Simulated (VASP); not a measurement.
# MgSe (P6_3mc) in VASP: single point with PBEsol

Aim: the single point of MgSe with PBEsol.

Everything below comes from runs of VASP 6.6.1. Logs are shortened: lines on timing, memory, paths and dates and some standing lists are left out, and cuts for length are marked.

## 1. The crystal as given

It takes space group P6_3mc (No. 186, hexagonal). The conventional cell has a = 4.218 Å, b = 4.218 Å, c = 6.793 Å, α = 90.00°, β = 90.00°, γ = 120.00°. Around Mg (site symmetry 3m) lie 4 Se at 2.57 to 2.58 Å. Se (site symmetry 3m) is surrounded by 4 Mg at 2.57 to 2.58 Å.

The cell comes from a database or a generator and needn't be the stable form of this composition.

## 2. Single point, PBEsol

INCAR reads:

```
SYSTEM = MgSe
ALGO = Normal
EDIFF = 1E-7
ENCUT = 520
GGA = PS
ISIF = 2
ISMEAR = -1
LASPH = .True.
LCHARG = .False.
LREAL = .False.
LWAVE = .False.
NBANDS = 16
NELM = 80
PREC = Accurate
SIGMA = 0.01
```

KPOINTS reads:

```
k-points
0
Gamma
  7 7 4
  0 0 0
```

POSCAR reads:

```
MgSe
1.0
    4.2176163023      0.0000000000      0.0000000000
   -2.1088081511      3.6525628612      0.0000000000
    0.0000000000      0.0000000000      6.7929554833
Mg Se
2 2
Direct
    0.6666666667      0.3333333333      0.4979222305
    0.3333333333      0.6666666667      0.9979222305
    0.6666666667      0.3333333333      0.8770777695
    0.3333333333      0.6666666667      0.3770777695
```

Potentials or basis: VASP PAW PBE potentials, release 64 (Mg, Se).

The run is started by

```bash
$ cat potpaw_PBE.64/Mg/POTCAR potpaw_PBE.64/Se/POTCAR > POTCAR
$ mpirun -np 1 vasp_std > vasp.out
```

OUTCAR:

```text
SYSTEM = MgSe
   EDIFF = 1E-7
   ENCUT = 520
   GGA = PS
   ISIF = 2
   ISMEAR = -1
   LASPH = .True.
   LREAL = .False.
   NELM = 80
   PREC = Accurate

 ion  position               nearest neighbor table
   1  0.667  0.333  0.498-   4 2.57   4 2.57   4 2.57   3 2.58
   2  0.333  0.667  0.998-   3 2.57   3 2.57   3 2.57   4 2.58
   3  0.667  0.333  0.877-   2 2.57   2 2.57   2 2.57   1 2.58
   4  0.333  0.667  0.377-   1 2.57   1 2.57   1 2.57   2 2.58

  LATTYP: Found a hexagonal cell.
 ALAT       =     4.2176163023
 C/A-ratio  =     1.6106148583

  Lattice vectors:

 A1 = (   4.2176163023,   0.0000000000,   0.0000000000)
 A2 = (  -2.1088081511,   3.6525628612,   0.0000000000)
 A3 = (   0.0000000000,   0.0000000000,   6.7929554833)

Analysis of symmetry for initial positions (statically):
=====================================================================
 Subroutine PRICEL returns:
 Original cell was already a primitive cell.

 Routine SETGRP: Setting up the symmetry group for a
 hexagonal supercell.

 Subroutine GETGRP returns: Found 12 space group operations
 (whereof  6 operations were pure point group operations)
 out of a pool of 24 trial point group operations.

The static configuration has the point symmetry C_3v.
 The point group associated with its full space group is C_6v.

Analysis of symmetry for dynamics (positions and initial velocities):
=====================================================================
 Subroutine PRICEL returns:
 Original cell was already a primitive cell.

 Routine SETGRP: Setting up the symmetry group for a
 hexagonal supercell.

 Subroutine GETGRP returns: Found 12 space group operations
 (whereof  6 operations were pure point group operations)
 out of a pool of 24 trial point group operations.

The dynamic configuration has the point symmetry C_3v.
 The point group associated with its full space group is C_6v.

 Subroutine INISYM returns: Found 12 space group operations
 (whereof  6 operations are pure point group operations),
 and found     1 'primitive' translations

----------------------------------------------------------------------------------------

                                     Primitive cell

  volume of cell :     104.6462

  direct lattice vectors                    reciprocal lattice vectors
     4.217616302  0.000000000  0.000000000     0.237100753  0.136890183  0.000000000
    -2.108808151  3.652562861  0.000000000     0.000000000  0.273780367  0.000000000
     0.000000000  0.000000000  6.792955483     0.000000000  0.000000000  0.147211328

  length of vectors
     4.217616302  4.217616302  6.792955483     0.273780367  0.273780367  0.147211328

  position of ions in fractional coordinates (direct lattice)
     0.666666667  0.333333333  0.497922231
     0.333333333  0.666666667  0.997922231
     0.666666667  0.333333333  0.877077769
     0.333333333  0.666666667  0.377077769

  ion indices of the primitive-cell ions
   primitive index   ion index
                 1           1
                 2           2
                 3           3
                 4           4

----------------------------------------------------------------------------------------

 KPOINTS: k-points

Automatic generation of k-mesh.
 Grid dimensions read from file:
 generate k-points for:    7    7    4

 Generating k-lattice:

  Cartesian coordinates                     Fractional coordinates (reciprocal lattice)
     0.033871536  0.019555740  0.000000000     0.142857143  0.000000000  0.000000000
     0.000000000  0.039111481  0.000000000     0.000000000  0.142857143  0.000000000
     0.000000000  0.000000000  0.036802832     0.000000000  0.000000000  0.250000000

  Length of vectors
     0.039111481  0.039111481  0.036802832

  Shift w.r.t. Gamma in fractional coordinates (k-lattice)
     0.000000000  0.000000000  0.000000000

 Subroutine IBZKPT returns following result:
 ===========================================

 Found     24 irreducible k-points:

 Following reciprocal coordinates:
            Coordinates               Weight
  0.000000  0.000000  0.000000      1.000000
  0.142857 -0.000000  0.000000      6.000000
  0.285714  0.000000  0.000000      6.000000
  0.428571 -0.000000  0.000000      6.000000
  0.142857  0.142857  0.000000      6.000000
  0.285714  0.142857  0.000000     12.000000
[... 16 lines left out ...]
  0.428571  0.142857  0.500000      6.000000
  0.285714  0.285714  0.500000      6.000000
   k-points           NKPTS =     24   k-points in BZ     NKDIM =     24   number of bands    NBANDS=     16
   number of dos      NEDOS =    301   number of ions     NIONS =      4
   total plane-waves  NPLWV =  55296
   dimension x,y,z NGX =    32 NGY =   32 NGZ =   54
   dimension x,y,z NGXF=    64 NGYF=   64 NGZF=  108
   ions per type =               2   2
   NGX,Y,Z   is equivalent  to a cutoff of  12.61, 12.61, 13.22 a.u.
   NGXF,Y,Z  is equivalent  to a cutoff of  25.23, 25.23, 26.43 a.u.
 SYSTEM =  MgSe
   PREC   = accura    normal or accurate (medium, high low for compatibility)
   ISTART =      0    job   : 0-new  1-cont  2-samecut
   ICHARG =      2    charge: 1-file 2-atom 10-const
   ISPIN  =      1    spin polarized calculation?
   LNONCOLLINEAR =      F non collinear calculations
   LSORBIT =      F    spin-orbit coupling
   LASPH  =      T    aspherical Exc in radial PAW
   ENCUT  =  520.0 eV  38.22 Ry    6.18 a.u.   7.84  7.84 12.63*2*pi/ulx,y,z
   NELM   =     80;   NELMIN=  2; NELMDL= -5     # of ELM steps
   EDIFF  = 0.1E-06   stopping-criterion for ELM
   LREAL  =      F    real-space projection
   EDIFFG = 0.1E-05   stopping-criterion for IOM
   NSW    =      0    number of steps for IOM
   IBRION =     -1    ionic relax: 0-MD 1-quasi-New 2-CG
   NFREE  =      0    steps in history (QN), initial steepest desc. (CG)
   ISIF   =      2    stress and relaxation
   ISYM   =      2    0-nonsym 1-usesym 2-fastsym
   POTIM  = 0.5000    time-step for ionic-motion
   TEBEG  =    0.0;   TEEND  =   0.0 temperature during run
   PSTRESS=    0.0 pullay stress
   NELECT =      16.0000    total number of electrons
   NUPDOWN=      -1.0000    fix difference up-down
   EMIN   =  10.00;   EMAX   =-10.00  energy-range for DOS
   EFERMI =   0.00;   METHOD = LEGACY
   ISMEAR =    -1;   SIGMA  =   0.01  broadening in eV -4-tet -1-fermi 0-gaus
   EFERMI_NEDOS =   21; number of points for ismear=-14 and -15
   IALGO  =     38    algorithm
   IMIX   =      4    mixing-type and parameters
     AMIX     =   0.40;   BMIX     =  1.00
     AMIX_MAG =   1.60;   BMIX_MAG =  1.00
  volume/ion in A,a.u.               =      26.16       176.55
  Fermi-wavevector in a.u.,A,eV,Ry     =   0.875401  1.654268 10.426508  0.766327
  Thomas-Fermi vector in A             =   1.995067
   LORBIT       =      0    0 simple, 1 ext, 2 COOP (PROOUT), +10 PAW based schemes
   GGA     = PS    functional components
   LHFCALC =     F    Hartree Fock is set to
   AEXX    =    0.0000 exact exchange contribution
   IVDW    =     0    specifies the selected vdW correction
   LEPSILON=     F    determine dielectric tensor
   LRPA    =     F    only Hartree local field effects (RPA)
 non-spin polarized calculation
  energy-cutoff  :      520.00
  volume of cell :      104.65
 maximum number of plane-waves:      2848
 NGX is ok and might be reduce to    32
   NGX = 15   NGY = 15   NGZ = 25

 number of electron      16.0000000 magnetization

 Free energy of the ion-electron system (eV)
  ---------------------------------------------------
  ext. energy  EPLUGINS =         0.00000000
  ---------------------------------------------------
  free energy    TOTEN  =       -16.03462442 eV

  energy without entropy =      -16.03462442  energy(sigma->0) =      -16.03462442

 E-fermi :   0.9315     XC(G=0):  -8.3632

 val. band max:        0.6831089788   @ k =   0.0000   0.0000   0.0000
 cond. band min:       3.2132697994   @ k =   0.0000   0.0000   0.0000
 fundamental gap:      2.5301608205
 Fermi energy:         0.9315162912

 k-point     1 :       0.0000    0.0000    0.0000
  band No.  band energies     occupation
      1     -11.0386      2.00000
      2     -10.4439      2.00000
      3      -2.6370      2.00000
      4       0.1534      2.00000
      5       0.1534      2.00000
      6       0.6033      2.00000
[... 8 lines left out ...]
     15       8.4395      0.00000
     16       9.3355      0.00000

 k-point     2 :       0.1429   -0.0000    0.0000
  band No.  band energies     occupation
      1     -10.9543      2.00000
      2     -10.4019      2.00000
      3      -2.4855      2.00000
      4      -0.5039      2.00000
      5      -0.1370      2.00000
      6      -0.0193      2.00000
[... 8 lines left out ...]
     15       8.3641      0.00000
     16       8.7702      0.00000

 k-point     3 :       0.2857    0.0000    0.0000
  band No.  band energies     occupation
      1     -10.7407      2.00000
      2     -10.3166      2.00000
      3      -2.0985      2.00000
      4      -1.5583      2.00000
      5      -1.1494      2.00000
      6      -0.3318      2.00000
[... 8 lines left out ...]
     15       8.6550      0.00000
     16       9.5527      0.00000

 k-point     4 :       0.4286   -0.0000    0.0000
  band No.  band energies     occupation
      1     -10.5215      2.00000
      2     -10.2789      2.00000
      3      -2.3368      2.00000
      4      -1.8161      2.00000
      5      -1.4026      2.00000
      6      -0.5400      2.00000
[... 8 lines left out ...]
     15       9.1148      0.00000
     16      10.4677      0.00000

 k-point     5 :       0.1429    0.1429    0.0000
  band No.  band energies     occupation
      1     -10.8045      2.00000
      2     -10.3381      2.00000
      3      -2.2058      2.00000
      4      -1.1082      2.00000
      5      -1.0699      2.00000
      6      -0.2469      2.00000
[... 8 lines left out ...]
     15       8.8314      0.00000
     16       8.9169      0.00000

 k-point     6 :       0.2857    0.1429    0.0000
  band No.  band energies     occupation
      1     -10.5804      2.00000
      2     -10.2796      2.00000
      3      -2.0205      2.00000
      4      -1.7220      2.00000
      5      -1.4564      2.00000
      6      -0.7439      2.00000
[... 8 lines left out ...]
     15       8.7897      0.00000
     16       9.7616      0.00000
[... 267 lines left out ...]
 k-point    21 :       0.1429    0.1429    0.5000
  band No.  band energies     occupation
      1     -10.5825      2.00000
      2     -10.5825      2.00000
      3      -1.7442      2.00000
      4      -1.7442      2.00000
      5      -0.2793      2.00000
      6      -0.2793      2.00000
[... 8 lines left out ...]
     15       8.7948      0.00000
     16       8.7948      0.00000

 k-point    22 :       0.2857    0.1429    0.5000
  band No.  band energies     occupation
      1     -10.4322      2.00000
      2     -10.4322      2.00000
      3      -2.2069      2.00000
      4      -2.2069      2.00000
      5      -0.5862      2.00000
      6      -0.5862      2.00000
[... 8 lines left out ...]
     15       9.0445      0.00000
     16       9.0445      0.00000

 k-point    23 :       0.4286    0.1429    0.5000
  band No.  band energies     occupation
      1     -10.3613      2.00000
      2     -10.3613      2.00000
      3      -2.4251      2.00000
      4      -2.4251      2.00000
      5      -0.7453      2.00000
      6      -0.7453      2.00000
[... 8 lines left out ...]
     15      10.0549      0.00000
     16      10.0549      0.00000

 k-point    24 :       0.2857    0.2857    0.5000
  band No.  band energies     occupation
      1     -10.3447      2.00000
      2     -10.3447      2.00000
      3      -2.2588      2.00000
      4      -2.2588      2.00000
      5      -1.1874      2.00000
      6      -1.1874      2.00000
[... 8 lines left out ...]
     15       8.9941      0.00000
     16       8.9941      0.00000

------------------------ aborting loop because EDIFF is reached ----------------------------------------

  FORCE on cell =-STRESS in cart. coord.  units (eV):
  Direction    XX          YY          ZZ          XY          YZ          ZX
  --------------------------------------------------------------------------------------
  -------------------------------------------------------------------------------------
  Total        0.0058738      0.0058738     -0.0133578      0.0000000     -0.0000000     -0.0000000
  in kB        0.0899297      0.0899297     -0.2045143      0.0000000     -0.0000000     -0.0000000
  external PRESSURE =      -0.0082183 kB  Pullay stress =       0.0000000 kB

 VOLUME and BASIS-vectors are now :
 -----------------------------------------------------------------------------
  energy-cutoff  :      520.00
  volume of cell :      104.65
      direct lattice vectors                 reciprocal lattice vectors
     4.217616302  0.000000000  0.000000000     0.237100753  0.136890183  0.000000000
    -2.108808151  3.652562861  0.000000000     0.000000000  0.273780367  0.000000000
     0.000000000  0.000000000  6.792955483     0.000000000  0.000000000  0.147211328

 POSITION                                       TOTAL-FORCE (eV/Angst)
 -----------------------------------------------------------------------------------
      2.10881      1.21752      3.38236        -0.000000     -0.000000     -0.005857
     -0.00000      2.43504      6.77884         0.000000     -0.000000     -0.005857
      2.10881      1.21752      5.95795        -0.000000      0.000000      0.005857
     -0.00000      2.43504      2.56147         0.000000     -0.000000      0.005857
 -----------------------------------------------------------------------------------
    total drift:                               -0.000000     -0.000000     -0.000464

  FREE ENERGIE OF THE ION-ELECTRON SYSTEM (eV)
  ---------------------------------------------------
  free  energy   TOTEN  =       -16.0346244245 eV

  energy  without entropy=      -16.0346244245  energy(sigma->0) =      -16.03462442
```

Run time: 33 s. Hardware: 1 thread of Intel Xeon Platinum 8488C (Sapphire Rapids), shared host; peak memory 0.23 GiB.

What came out:

| Quantity | Value |
| --- | --- |
| Free energy | -16.0346 eV |
| Pressure | 0.0 GPa |
| Largest force | 0.006 eV/Å |
| Band gap on the k mesh | 2.53 eV, direct |

Forces in eV/Å, atoms in the order of the input:
```
Mg   0.000  0.000 -0.006
Mg   0.000  0.000 -0.006
Se   0.000  0.000  0.006
Se   0.000  0.000  0.006
```

Caveat: the PAW data sets were made with another functional, which shifts forces and pressure a little.
